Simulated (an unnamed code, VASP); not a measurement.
# AlNi: VASP beside the unnamed code, part 2 of 2

One calculation is typed for both programs; each brings its own data sets. How far apart do they land? The cell is taken from a series of runs on this material, whose earlier steps may have relaxed, scaled, displaced or heated it; both programs get it as it stands.

VASP 6.6.1 and the unnamed code.

So far: The starting structure; the unnamed code: zone-centre phonons, PBEsol.

## (3) VASP: zone-centre phonons, PBEsol

Level of this step: PBEsol, no spin polarisation; plane waves and PAW (Al, Ni) (VASP).

The same cell, functional, mesh and smearing now go to VASP, with its own data sets.

Lines of VASP's logs that name or quote its potential files are left out.

INCAR reads:

```
SYSTEM = AlNi
PREC = Accurate
ENCUT = 600
EDIFF = 1E-08
NELM = 120
ISMEAR = 1
SIGMA = 0.2
LREAL = .FALSE.
ALGO = Normal
GGA = PS
NBANDS = 12
LASPH = .TRUE.
LORBIT = 11
LWAVE = .FALSE.
LCHARG = .FALSE.
ISIF = 2
IBRION = 8
GGA_COMPAT = .FALSE.
KPAR = 2
```

POSCAR reads:

```
AlNi
1.0
    2.8620225098      0.0000000000      0.0000000000
    0.0000000000      2.8620225098      0.0000000000
    0.0000000000      0.0000000000      2.8620225098
Al Ni
1 1
Direct
    0.0000000000      0.0000000000      0.0000000000
    0.5000000000      0.5000000000      0.5000000000
```

KPOINTS reads:

```
Automatic mesh
0
Gamma
16 16 16
0 0 0
```

Potentials, in the order of the species: Al and Ni (PBE family, release 64).

On the command line:

```sh
mpirun -np 2 vasp_std
```

Numbers of over 12 decimals in the logs are rounded to 6 here.

What it wrote:

```text
[banner, memory and clock lines left out]
running    2 mpi-ranks, on    1 nodes
 distrk:  each k-point on    1 cores,    2 groups
 distr:  one band on    1 cores,    1 groups

 POSCAR found type information on POSCAR AlNi
 POSCAR found :  2 types and       2 ions
|                                                                             |
|               ----> ADVICE to this user running VASP <----                  |
|                                                                             |
|     You enforced a specific xc type in the INCAR file but a different       |
|     [... a line on the potential file left out ...]
|     I HOPE YOU KNOW WHAT YOU ARE DOING!                                     |
|                                                                             |

 LDA part: xc-table for (Slater+PW92), standard interpolation
 POSCAR, INCAR and KPOINTS ok, starting setup
 FFT: planning ... GRIDC
 FFT: planning ... GRID_SOFT
 FFT: planning ... GRID
 WAVECAR not read
 entering main loop
       N       E                     dE             d eps       ncg     rms          rms(c)
DAV:   1     0.436242873289E+02    0.43624E+02   -0.61451E+03  3988   0.128E+03
DAV:   2    -0.114834839002E+02   -0.55108E+02   -0.50971E+02  4056   0.207E+02
DAV:   3    -0.132023678140E+02   -0.17189E+01   -0.16956E+01  4820   0.427E+01
DAV:   4    -0.132264774822E+02   -0.24110E-01   -0.24097E-01  4336   0.453E+00
DAV:   5    -0.132271963214E+02   -0.71884E-03   -0.71881E-03  4784   0.859E-01    0.128E+01
DAV:   6    -0.152106440618E+02   -0.19834E+01   -0.54390E+01  4376   0.117E+02    0.161E+01
DAV:   7    -0.116165546750E+02    0.35941E+01   -0.15632E+01  4412   0.694E+01    0.113E+00
DAV:   8    -0.116018509337E+02    0.14704E-01   -0.36785E-01  4892   0.713E+00    0.100E+00
DAV:   9    -0.115872803296E+02    0.14571E-01   -0.47185E-02  4808   0.313E+00    0.214E-01
DAV:  10    -0.115867656634E+02    0.51467E-03   -0.20849E-03  4860   0.685E-01    0.751E-02
DAV:  11    -0.115867676222E+02   -0.19588E-05   -0.66698E-05  5004   0.726E-02    0.259E-02
DAV:  12    -0.115867662711E+02    0.13510E-05   -0.41893E-06  5408   0.332E-02    0.400E-03
DAV:  13    -0.115867658938E+02    0.37733E-06   -0.25929E-07  6016   0.568E-03    0.189E-03
DAV:  14    -0.115867658965E+02   -0.27321E-08   -0.24536E-08  3360   0.132E-03
   1 F= -.11586766E+02 E0= -.11587125E+02  d E =0.107625E-02
 Linear response reoptimize wavefunctions to high precision
DAV:   1    -0.115867659126E+02   -0.16048E-07   -0.74208E-09  4132   0.138E-03
DAV:   2    -0.115867659126E+02    0.63665E-11   -0.92068E-11  2292   0.914E-05
 Linear response DOF=           2
 Linear response progress:
  Degree of freedom:   1/  2
       N       E                     dE             d eps       ncg     rms          rms(c)
RMM:   1    -0.575747590249E-02   -0.57575E-02    0.28340E-03 21622   0.636E-01
RMM:   2    -0.549015603752E-02    0.26732E-03   -0.12632E-04 14800   0.226E-01    0.586E-02
RMM:   3    -0.548327337322E-02    0.68827E-05   -0.10101E-04 15810   0.801E-02    0.293E-02
RMM:   4    -0.555635490567E-02   -0.73082E-04   -0.41664E-05 15795   0.490E-02    0.596E-03
RMM:   5    -0.556162643891E-02   -0.52715E-05   -0.23980E-06 15997   0.116E-02    0.175E-03
RMM:   6    -0.556231446386E-02   -0.68802E-06   -0.11796E-07 15826   0.279E-03    0.826E-04
RMM:   7    -0.556227889297E-02    0.35571E-07   -0.13670E-08 14926   0.131E-03    0.636E-04
RMM:   8    -0.556218902477E-02    0.89868E-07   -0.18615E-09 16745   0.415E-04    0.241E-04
RMM:   9    -0.556245795011E-02   -0.26893E-06   -0.10432E-09 16789   0.133E-04    0.904E-06
RMM:  10    -0.556242809236E-02    0.29858E-07   -0.28266E-10 17018   0.508E-05    0.927E-06
RMM:  11    -0.556244415953E-02   -0.16067E-07   -0.39359E-10 16942   0.260E-05    0.296E-06
RMM:  12    -0.556244235707E-02    0.18025E-08   -0.34964E-10 16712   0.159E-05    0.521E-07
 first order change of Fermi-energy  -0.10568E-03
 force on displaced ion       1 direction 1 :  -6.249   0.000  -0.000
 Linear response progress:
  Degree of freedom:   2/  2
       N       E                     dE             d eps       ncg     rms          rms(c)
RMM:   1    -0.186348104991E+00   -0.18635E+00   -0.98913E-02 14377   0.266E+00
RMM:   2    -0.184960116322E+00    0.13880E-02   -0.16703E-03 14411   0.498E-01    0.131E-01
RMM:   3    -0.184961109460E+00   -0.99314E-06   -0.12382E-04 15394   0.962E-02    0.774E-02
RMM:   4    -0.185386138998E+00   -0.42503E-03   -0.18952E-04 16455   0.108E-01    0.599E-03
RMM:   5    -0.185369383548E+00    0.16755E-04   -0.37659E-06 16718   0.217E-02    0.461E-03
RMM:   6    -0.185360240592E+00    0.91430E-05   -0.31681E-07 14952   0.732E-03    0.268E-03
RMM:   7    -0.185344824010E+00    0.15417E-04   -0.11953E-07 16982   0.306E-03    0.378E-04
RMM:   8    -0.185340310168E+00    0.45138E-05   -0.10278E-08 17472   0.670E-04    0.776E-05
RMM:   9    -0.185339647098E+00    0.66307E-06   -0.10399E-08 17185   0.236E-04    0.307E-05
RMM:  10    -0.185339351215E+00    0.29588E-06   -0.88802E-09 16986   0.128E-04    0.405E-06
RMM:  11    -0.185339367923E+00   -0.16708E-07   -0.90750E-09 17871   0.765E-05    0.168E-06
RMM:  12    -0.185339376431E+00   -0.85080E-08   -0.89544E-09 17335   0.632E-05    0.665E-07
 first order change of Fermi-energy   0.25330E-02
 force on displaced ion       2 direction 1 :  -6.287   0.000   0.000
 Linear response finished
```

OUTCAR, selected parts (step 3):

```text
ion  position               nearest neighbor table
   1  0.000  0.000  0.000-   2 2.48   2 2.48   2 2.48   2 2.48   2 2.48   2 2.48   2 2.48   2 2.48

  LATTYP: Found a simple cubic cell.
 ALAT       =     2.8620225098

 Subroutine GETGRP returns: Found 48 space group operations
 (whereof 48 operations were pure point group operations)

The static configuration has the point symmetry O_h .

 Found    165 irreducible k-points:

   k-points           NKPTS =    165   k-points in BZ     NKDIM =    165   number of bands    NBANDS=     12

   dimension x,y,z NGX =    24 NGY =   24 NGZ =   24
   dimension x,y,z NGXF=    48 NGYF=   48 NGZF=   48

   ENCUT  =  600.0 eV  44.10 Ry    6.64 a.u.   5.72  5.72  5.72*2*pi/ulx,y,z

   NELECT =      13.0000    total number of electrons

 k-points in reciprocal lattice and weights: Automatic mesh
   0.00000000  0.00000000  0.00000000       0.000
   0.06250000  0.00000000  0.00000000       0.001
   0.12500000  0.00000000  0.00000000       0.001
   0.18750000  0.00000000  0.00000000       0.001
   0.25000000  0.00000000  0.00000000       0.001
   0.31250000  0.00000000  0.00000000       0.001
   0.37500000  0.00000000  0.00000000       0.001
   0.43750000  0.00000000  0.00000000       0.001
   0.50000000  0.00000000  0.00000000       0.001
[...]
0.50000000  0.50000000  0.43750000       0.001
   0.50000000  0.50000000  0.50000000       0.000

 average (electrostatic) potential at core
       1 -69.5206       2 -81.1064

  Total        0.0125913      0.0125913      0.0125913      0.0000000      0.0000000      0.0000000
  in kB        0.8605212      0.8605212      0.8605212      0.0000000      0.0000000      0.0000000
  external PRESSURE =       0.8605212 kB  Pullay stress =       0.0000000 kB

  energy-cutoff  :      600.00
  volume of cell :       23.44
      direct lattice vectors                 reciprocal lattice vectors
     2.862022510  0.000000000  0.000000000     0.349403262  0.000000000  0.000000000
     0.000000000  2.862022510  0.000000000     0.000000000  0.349403262  0.000000000
     0.000000000  0.000000000  2.862022510     0.000000000  0.000000000  0.349403262

 POSITION                                       TOTAL-FORCE (eV/Angst)
 -----------------------------------------------------------------------------------
      0.00000      0.00000      0.00000         0.000000      0.000000      0.000000
      1.43101      1.43101      1.43101         0.000000      0.000000      0.000000
 -----------------------------------------------------------------------------------
    total drift:                                0.000000      0.000000     -0.000000

 Eigenvectors and eigenvalues of the dynamical matrix
 ----------------------------------------------------

   1 f  =    9.098760 THz    57.169195 2PiTHz  303.501964 cm-1    37.629431 meV
             X         Y         Z           dx          dy          dz
      0.000000  0.000000  0.000000    -0.826890   -0.000000    0.000000
      1.431011  1.431011  1.431011     0.562364    0.000000    0.000000

   2 f  =    9.098760 THz    57.169195 2PiTHz  303.501964 cm-1    37.629431 meV
             X         Y         Z           dx          dy          dz
      0.000000  0.000000  0.000000    -0.000000    0.826890   -0.000000
      1.431011  1.431011  1.431011    -0.000000   -0.562364    0.000000

   3 f  =    9.098760 THz    57.169195 2PiTHz  303.501964 cm-1    37.629431 meV
             X         Y         Z           dx          dy          dz
      0.000000  0.000000  0.000000     0.000000    0.000000    0.826890
      1.431011  1.431011  1.431011     0.000000    0.000000   -0.562364

   4 f/i=    0.012879 THz     0.080918 2PiTHz    0.429581 cm-1     0.053261 meV
             X         Y         Z           dx          dy          dz
      0.000000  0.000000  0.000000    -0.562364   -0.000000    0.000000
      1.431011  1.431011  1.431011    -0.826890    0.000000    0.000000

   5 f/i=    0.012879 THz     0.080918 2PiTHz    0.429581 cm-1     0.053261 meV
             X         Y         Z           dx          dy          dz
      0.000000  0.000000  0.000000    -0.000000   -0.000000   -0.562364
      1.431011  1.431011  1.431011    -0.000000    0.000000   -0.826890

   6 f/i=    0.012879 THz     0.080918 2PiTHz    0.429581 cm-1     0.053261 meV
             X         Y         Z           dx          dy          dz
      0.000000  0.000000  0.000000    -0.000000   -0.562364    0.000000
      1.431011  1.431011  1.431011    -0.000000   -0.826890    0.000000

 ELASTIC MODULI CONTR FROM IONIC RELAXATION (kBar)
 Direction    XX          YY          ZZ          XY          YZ          ZX
 --------------------------------------------------------------------------------
 XX           0.0000      0.0000      0.0000      0.0000      0.0000      0.0000
 YY           0.0000      0.0000      0.0000      0.0000      0.0000      0.0000
 ZZ           0.0000      0.0000      0.0000      0.0000      0.0000      0.0000
 XY           0.0000      0.0000      0.0000      0.0000      0.0000      0.0000
 YZ           0.0000      0.0000      0.0000      0.0000      0.0000      0.0000
 ZX           0.0000      0.0000      0.0000      0.0000      0.0000      0.0000
 --------------------------------------------------------------------------------
```

This run has no spin polarisation, so a moment on Ni, if there is one, isn't seen. Its electron count is odd, so without a moment it is a metal by construction.

## (4) Comparison

Known differences besides the potentials themselves: VASP's run holds the zone centre alone; the data sets hold 21 valence electrons in the unnamed code (on its default PAW (the set named soft_2) files) and 13 in VASP; the cutoff is 420 eV in the unnamed code and 600 eV in VASP; the unnamed code makes its cores anew for this functional, VASP keeps those of its PBE data sets. Total energies have different zeros and are not compared.

The two programs side by side:

| quantity | unnamed code | VASP | difference |
| --- | --- | --- | --- |
| optical mode 1 to 3 (cm⁻¹) | 302.3 | 303.5 | -0.41 % |

Modes are paired by rising frequency, not by their patterns, so a pair may set unlike modes beside each other; they are those without the splitting of longitudinal modes.

## (5) Outcome

```json
{
 "r.m.s. difference of the optical zone-centre modes, each program's sorted by frequency (zone-centre phonons, PBEsol)": "1.2 cm⁻¹"
}
```

**Reading.** The r.m.s. difference of the optical zone-centre modes, each program's sorted by frequency is 1.2 cm⁻¹ (zone-centre phonons, PBEsol). The data sets hold unlike numbers of valence electrons (21 in the unnamed code and 13 in VASP), so part of the differences may come from the potentials. Such differences can come from data sets, numerical settings and the points named under the comparisons, not from the functional's error against experiment.

[Lines on the potential files, build, host, timing and source positions are cut from VASP's logs without a mark.]

[Logs are printed without paths, hosts, clocks, repeated set-up lines and the standing remarks that a program may print on its own settings, such as how far it seeks lower states.]

[Hosts, paths, dates, database ids (printed as entryN), source tags and the programs' standing remarks are cut or masked in the printed files.]

[VASP runs that did not converge can be left out without a line of their own.]
